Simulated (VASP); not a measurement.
# HfPbO3 (Pm-3m) in VASP: notebook

Runs on HfPbO3. Level: PBEsol. Tasks: single point.

Program: VASP 6.6.1. These are calculated values, not measurements. Logs are shortened: lines on timing, memory, paths and dates and some standing lists are left out, and cuts for length are marked.

### Step 1. The crystal as given

Symmetry: Pm-3m, No. 221, cubic system. The conventional cell has a = 4.077 Å, b = 4.077 Å, c = 4.077 Å, α = 90.00°, β = 90.00°, γ = 90.00°. Around Hf (site symmetry m-3m) lie 6 O at 2.04 Å. Pb (site symmetry m-3m) is surrounded by 12 O at 2.88 Å. O (site symmetry 4/mmm) is surrounded by 2 Hf at 2.04 Å.

The cell comes from a database or a generator and needn't be the stable form of this composition.

### Step 2. Single point, PBEsol

INCAR reads:

```
ALGO = Normal
EDIFF = 1E-6
ENCUT = 520
GGA = PS
ISIF = 2
ISMEAR = 0
LASPH = True
LCHARG = True
LELF = True
LREAL = False
LVHAR = True
LWAVE = False
NBANDS = 29
NELM = 100
PREC = Accurate
SIGMA = 0.02
```

KPOINTS reads:

```
k-points
0
Gamma
  8 8 8
```

POSCAR reads:

```
HfPbO3
1.0
    4.0772472719      0.0000000000      0.0000000000
    0.0000000000      4.0772472719      0.0000000000
    0.0000000000      0.0000000000      4.0772472719
Hf Pb O
1 1 3
Direct
    0.5000000000      0.5000000000      0.5000000000
    0.0000000000      0.0000000000      0.0000000000
    0.0000000000      0.5000000000      0.5000000000
    0.5000000000      0.0000000000      0.5000000000
    0.5000000000      0.5000000000      0.0000000000
```

Potentials or basis: VASP PAW PBE potentials, release 64 (Hf_pv, Pb_d, O).

Run with:

```bash
cat potpaw_PBE.64/Hf_pv/POTCAR potpaw_PBE.64/Pb_d/POTCAR potpaw_PBE.64/O/POTCAR > POTCAR
mpirun -np 1 vasp_std > vasp.out
```

OUTCAR:

```text
EDIFF = 1E-6
   ENCUT = 520
   GGA = PS
   ISIF = 2
   ISMEAR = 0
   LASPH = True
   LREAL = False
   NELM = 100
   PREC = Accurate

 ion  position               nearest neighbor table
   1  0.500  0.500  0.500-   3 2.04   4 2.04   5 2.04   5 2.04   4 2.04   3 2.04   2 3.53   2 3.53
                             2 3.53   2 3.53   2 3.53   2 3.53   2 3.53   2 3.53
   2  0.000  0.000  0.000-   3 2.88   4 2.88   5 2.88   3 2.88   4 2.88   3 2.88   5 2.88   3 2.88
                             4 2.88   5 2.88   4 2.88   5 2.88   1 3.53   1 3.53   1 3.53   1 3.53
   3  0.000  0.500  0.500-   1 2.04   1 2.04   2 2.88   2 2.88   2 2.88   2 2.88
   4  0.500  0.000  0.500-   1 2.04   1 2.04   2 2.88   2 2.88   2 2.88   2 2.88
   5  0.500  0.500  0.000-   1 2.04   1 2.04   2 2.88   2 2.88   2 2.88   2 2.88

  LATTYP: Found a simple cubic cell.
 ALAT       =     4.0772472719

  Lattice vectors:

 A1 = (   4.0772472719,   0.0000000000,   0.0000000000)
 A2 = (   0.0000000000,   4.0772472719,   0.0000000000)
 A3 = (   0.0000000000,   0.0000000000,   4.0772472719)

Analysis of symmetry for initial positions (statically):
=====================================================================
 Subroutine PRICEL returns:
 Original cell was already a primitive cell.

 Routine SETGRP: Setting up the symmetry group for a
 simple cubic supercell.

 Subroutine GETGRP returns: Found 48 space group operations
 (whereof 48 operations were pure point group operations)
 out of a pool of 48 trial point group operations.

The static configuration has the point symmetry O_h .

Analysis of symmetry for dynamics (positions and initial velocities):
=====================================================================
 Subroutine PRICEL returns:
 Original cell was already a primitive cell.

 Routine SETGRP: Setting up the symmetry group for a
 simple cubic supercell.

 Subroutine GETGRP returns: Found 48 space group operations
 (whereof 48 operations were pure point group operations)
 out of a pool of 48 trial point group operations.

The dynamic configuration has the point symmetry O_h .

 Subroutine INISYM returns: Found 48 space group operations
 (whereof 48 operations are pure point group operations),
 and found     1 'primitive' translations

----------------------------------------------------------------------------------------

                                     Primitive cell

  volume of cell :      67.7799

  direct lattice vectors                    reciprocal lattice vectors
     4.077247272  0.000000000  0.000000000     0.245263516  0.000000000  0.000000000
     0.000000000  4.077247272  0.000000000     0.000000000  0.245263516  0.000000000
     0.000000000  0.000000000  4.077247272     0.000000000  0.000000000  0.245263516

  length of vectors
     4.077247272  4.077247272  4.077247272     0.245263516  0.245263516  0.245263516

  position of ions in fractional coordinates (direct lattice)
     0.500000000  0.500000000  0.500000000
     0.000000000  0.000000000  0.000000000
     0.000000000  0.500000000  0.500000000
     0.500000000  0.000000000  0.500000000
     0.500000000  0.500000000  0.000000000

  ion indices of the primitive-cell ions
   primitive index   ion index
                 1           1
                 2           2
                 3           3
                 4           4
                 5           5

----------------------------------------------------------------------------------------

 KPOINTS: k-points

Automatic generation of k-mesh.
 Grid dimensions read from file:
 generate k-points for:    8    8    8

 Generating k-lattice:

  Cartesian coordinates                     Fractional coordinates (reciprocal lattice)
     0.030657939  0.000000000  0.000000000     0.125000000  0.000000000  0.000000000
     0.000000000  0.030657939  0.000000000     0.000000000  0.125000000  0.000000000
     0.000000000  0.000000000  0.030657939     0.000000000  0.000000000  0.125000000

  Length of vectors
     0.030657939  0.030657939  0.030657939

  Shift w.r.t. Gamma in fractional coordinates (k-lattice)
     0.000000000  0.000000000  0.000000000

 Subroutine IBZKPT returns following result:
 ===========================================

 Found     35 irreducible k-points:

 Following reciprocal coordinates:
            Coordinates               Weight
  0.000000  0.000000  0.000000      1.000000
  0.125000  0.000000  0.000000      6.000000
  0.250000  0.000000  0.000000      6.000000
  0.375000  0.000000  0.000000      6.000000
  0.500000  0.000000  0.000000      3.000000
  0.125000  0.125000  0.000000     12.000000
[... 16 lines left out ...]
  0.375000  0.375000  0.125000     24.000000
  0.500000  0.375000  0.125000     24.000000
 [... further k-points ...]
   k-points           NKPTS =     35   k-points in BZ     NKDIM =     35   number of bands    NBANDS=     29
   number of dos      NEDOS =    301   number of ions     NIONS =      5
   total plane-waves  NPLWV =  27000
   dimension x,y,z NGX =    30 NGY =   30 NGZ =   30
   dimension x,y,z NGXF=    60 NGYF=   60 NGZF=   60
   ions per type =               1   1   3
   NGX,Y,Z   is equivalent  to a cutoff of  12.23, 12.23, 12.23 a.u.
   NGXF,Y,Z  is equivalent  to a cutoff of  24.46, 24.46, 24.46 a.u.
 SYSTEM =  unknown system
   PREC   = accura    normal or accurate (medium, high low for compatibility)
   ISTART =      0    job   : 0-new  1-cont  2-samecut
   ICHARG =      2    charge: 1-file 2-atom 10-const
   ISPIN  =      1    spin polarized calculation?
   LNONCOLLINEAR =      F non collinear calculations
   LSORBIT =      F    spin-orbit coupling
   LASPH  =      T    aspherical Exc in radial PAW
   ENCUT  =  520.0 eV  38.22 Ry    6.18 a.u.   7.58  7.58  7.58*2*pi/ulx,y,z
   NELM   =    100;   NELMIN=  2; NELMDL= -5     # of ELM steps
   EDIFF  = 0.1E-05   stopping-criterion for ELM
   LREAL  =      F    real-space projection
   EDIFFG = 0.1E-04   stopping-criterion for IOM
   NSW    =      0    number of steps for IOM
   IBRION =     -1    ionic relax: 0-MD 1-quasi-New 2-CG
   NFREE  =      0    steps in history (QN), initial steepest desc. (CG)
   ISIF   =      2    stress and relaxation
   ISYM   =      2    0-nonsym 1-usesym 2-fastsym
   POTIM  = 0.5000    time-step for ionic-motion
   TEBEG  =    0.0;   TEEND  =   0.0 temperature during run
   PSTRESS=    0.0 pullay stress
   NELECT =      42.0000    total number of electrons
   NUPDOWN=      -1.0000    fix difference up-down
   EMIN   =  10.00;   EMAX   =-10.00  energy-range for DOS
   EFERMI =   0.00;   METHOD = LEGACY
   ISMEAR =     0;   SIGMA  =   0.02  broadening in eV -4-tet -1-fermi 0-gaus
   EFERMI_NEDOS =   21; number of points for ismear=-14 and -15
   IALGO  =     38    algorithm
   IMIX   =      4    mixing-type and parameters
     AMIX     =   0.40;   BMIX     =  1.00
     AMIX_MAG =   1.60;   BMIX_MAG =  1.00
  volume/ion in A,a.u.               =      13.56        91.48
  Fermi-wavevector in a.u.,A,eV,Ry     =   1.395696  2.637483 26.503710  1.947968
  Thomas-Fermi vector in A             =   2.519123
   LORBIT       =      0    0 simple, 1 ext, 2 COOP (PROOUT), +10 PAW based schemes
   GGA     = PS    functional components
   LHFCALC =     F    Hartree Fock is set to
   AEXX    =    0.0000 exact exchange contribution
   IVDW    =     0    specifies the selected vdW correction
   LEPSILON=     F    determine dielectric tensor
   LRPA    =     F    only Hartree local field effects (RPA)
 non-spin polarized calculation
 Gauss-broadening in eV      SIGMA  =   0.02
  energy-cutoff  :      520.00
  volume of cell :       67.78
 maximum number of plane-waves:      1856
   NGX = 15   NGY = 15   NGZ = 15

 number of electron      41.9999984 magnetization

 Free energy of the ion-electron system (eV)
  ---------------------------------------------------
  ext. energy  EPLUGINS =         0.00000000
  ---------------------------------------------------
  free energy    TOTEN  =       -43.03162471 eV

  energy without entropy =      -43.03162471  energy(sigma->0) =      -43.03162471

 E-fermi :   4.6144     XC(G=0): -11.5207

 val. band max:        4.4243751068   @ k =   0.5000   0.0000   0.0000
 cond. band min:       6.8213419963   @ k =   0.5000   0.0000   0.0000
 fundamental gap:      2.3969668895
 Fermi energy:         4.6143954463

 k-point     1 :       0.0000    0.0000    0.0000
  band No.  band energies     occupation
      1     -24.0971      2.00000
      2     -24.0971      2.00000
      3     -24.0971      2.00000
      4     -12.9009      2.00000
      5     -12.1130      2.00000
      6     -12.1130      2.00000
[... 21 lines left out ...]
     28      13.1535      0.00000
     29      13.1535      0.00000

 k-point     2 :       0.1250    0.0000    0.0000
  band No.  band energies     occupation
      1     -24.1245      2.00000
      2     -24.0963      2.00000
      3     -24.0963      2.00000
      4     -12.8203      2.00000
      5     -12.0902      2.00000
      6     -12.0324      2.00000
[... 21 lines left out ...]
     28      13.2592      0.00000
     29      13.8194      0.00000

 k-point     3 :       0.2500    0.0000    0.0000
  band No.  band energies     occupation
      1     -24.1894      2.00000
      2     -24.0944      2.00000
      3     -24.0944      2.00000
      4     -12.6581      2.00000
      5     -12.0304      2.00000
      6     -11.8012      2.00000
[... 21 lines left out ...]
     28      13.4464      0.00000
     29      14.7606      0.00000

 k-point     4 :       0.3750    0.0000    0.0000
  band No.  band energies     occupation
      1     -24.2525      2.00000
      2     -24.0925      2.00000
      3     -24.0925      2.00000
      4     -12.5343      2.00000
      5     -11.9610      2.00000
      6     -11.5448      2.00000
[... 597 lines left out ...]
     28      14.7542      0.00000
     29      16.8177      0.00000

 k-point    23 :       0.3750    0.3750    0.1250
  band No.  band energies     occupation
      1     -24.2456      2.00000
      2     -24.2448      2.00000
      3     -24.1145      2.00000
      4     -12.2526      2.00000
      5     -11.4266      2.00000
      6     -11.3943      2.00000
[... 21 lines left out ...]
     28      14.7349      0.00000
     29      16.9702      0.00000

 k-point    24 :       0.5000    0.3750    0.1250
  band No.  band energies     occupation
      1     -24.2706      2.00000
      2     -24.2442      2.00000
      3     -24.1136      2.00000
      4     -12.2612      2.00000
      5     -11.3927      2.00000
      6     -11.3231      2.00000
[... 21 lines left out ...]
     28      14.6182      0.00000
     29      17.0296      0.00000

 [... further k-points ...]

------------------------ aborting loop because EDIFF is reached ----------------------------------------

  FORCE on cell =-STRESS in cart. coord.  units (eV):
  Direction    XX          YY          ZZ          XY          YZ          ZX
  --------------------------------------------------------------------------------------
  -------------------------------------------------------------------------------------
  Total        1.7577943      1.7577943      1.7577943     -0.0000000     -0.0000000      0.0000000
  in kB       41.5506181     41.5506181     41.5506181     -0.0000000     -0.0000000      0.0000000
  external PRESSURE =      41.5506181 kB  Pullay stress =       0.0000000 kB

 VOLUME and BASIS-vectors are now :
 -----------------------------------------------------------------------------
  energy-cutoff  :      520.00
  volume of cell :       67.78
      direct lattice vectors                 reciprocal lattice vectors
     4.077247272  0.000000000  0.000000000     0.245263516  0.000000000  0.000000000
     0.000000000  4.077247272  0.000000000     0.000000000  0.245263516  0.000000000
     0.000000000  0.000000000  4.077247272     0.000000000  0.000000000  0.245263516

 POSITION                                       TOTAL-FORCE (eV/Angst)
 -----------------------------------------------------------------------------------
      2.03862      2.03862      2.03862         0.000000      0.000000      0.000000
      0.00000      0.00000      0.00000         0.000000      0.000000      0.000000
      0.00000      2.03862      2.03862         0.000000      0.000000      0.000000
      2.03862      0.00000      2.03862         0.000000      0.000000      0.000000
      2.03862      2.03862      0.00000         0.000000      0.000000      0.000000
 -----------------------------------------------------------------------------------
    total drift:                                0.000000      0.000000     -0.000000

  FREE ENERGIE OF THE ION-ELECTRON SYSTEM (eV)
  ---------------------------------------------------
  free  energy   TOTEN  =       -43.0316247146 eV

  energy  without entropy=      -43.0316247146  energy(sigma->0) =      -43.03162471
```

It took 29 s on 1 thread of Intel Xeon Platinum 8559C (Emerald Rapids), shared host; peak memory 0.21 GiB.

What came out:

- Free energy: -43.0316 eV
- Pressure: 4.2 GPa
- Band gap on the k mesh: 2.40 eV, direct

Caveat: the PAW data sets were made with another functional, which shifts forces and pressure a little; spin-orbit coupling is left out, which as a rule narrows the gap of such compounds by several tenths of an eV.

### Step 3. Single point, PBEsol

This run uses another cell than the first one, of 13.98 Å³/atom, 1.031 times its volume.

INCAR reads:

```
SYSTEM = HfPbO3
  PREC = Accurate
  ENCUT = 520
  EDIFF = 1E-7
  ISMEAR = 0
  SIGMA = 0.02
  LREAL = .FALSE.
  LASPH = .TRUE.
  NELM = 60
  ALGO = Normal
  ISIF = 2
  LWAVE = .FALSE.
  LCHARG = .TRUE.
  GGA = PS
  LELF = .TRUE.
  LVHAR = .TRUE.
  NBANDS = 29
```

KPOINTS reads:

```
Automatic mesh
0
G
  8 8 8
  0 0 0
```

POSCAR: that of step 2 with these lines changed.

```diff
@@ -2,5 +2,5 @@
 1.0
-    4.0772472719      0.0000000000      0.0000000000
-    0.0000000000      4.0772472719      0.0000000000
-    0.0000000000      0.0000000000      4.0772472719
+    4.1188547096      0.0000000000      0.0000000000
+    0.0000000000      4.1188547096      0.0000000000
+    0.0000000000      0.0000000000      4.1188547096
 Hf Pb O
```

Potentials or basis: VASP PAW PBE potentials, release 64 (Hf_pv, Pb_d, O).

Run with:

```bash
cat potpaw_PBE.64/Hf_pv/POTCAR potpaw_PBE.64/Pb_d/POTCAR potpaw_PBE.64/O/POTCAR > POTCAR
mpirun -np 1 vasp_std > vasp.out
```

Wall time 29 s (1 thread of Intel Xeon Platinum 8559C (Emerald Rapids), shared host); peak memory 0.22 GiB.

Results (log left out):

```yaml
Free_energy: -43.0505 eV
Pressure: -1.5 GPa
Band_gap_on_the_k_mesh: 2.39 eV, direct
```

Levels at points of the mesh, in eV from the valence-band top:
```csv
k point,band 17,band 18,band 19,band 20,band 21,band 22,band 23,band 24,band 25,band 26
"(0.00, 0.00, 0.00)",-1.04,-1.04,-0.46,-0.46,-0.46,4.17,4.17,4.17,6.61,6.61
"(0.50, 0.00, 0.00)",-1.75,-1.29,-0.49,-0.49,0.00,2.39,4.23,5.28,5.28,7.32
"(0.50, 0.50, 0.00)",-2.13,-2.13,-1.54,-1.00,0.00,4.40,4.53,4.53,6.59,6.59
"(0.50, 0.50, 0.50)",-3.94,-3.94,-0.03,-0.03,-0.03,5.85,5.85,5.85,8.13,8.13
```

Caveat: the PAW data sets were made with another functional, which shifts forces and pressure a little; spin-orbit coupling is left out, which as a rule narrows the gap of such compounds by several tenths of an eV. A k mesh can miss the band edges.

(Part 1 of 2 ends here.)
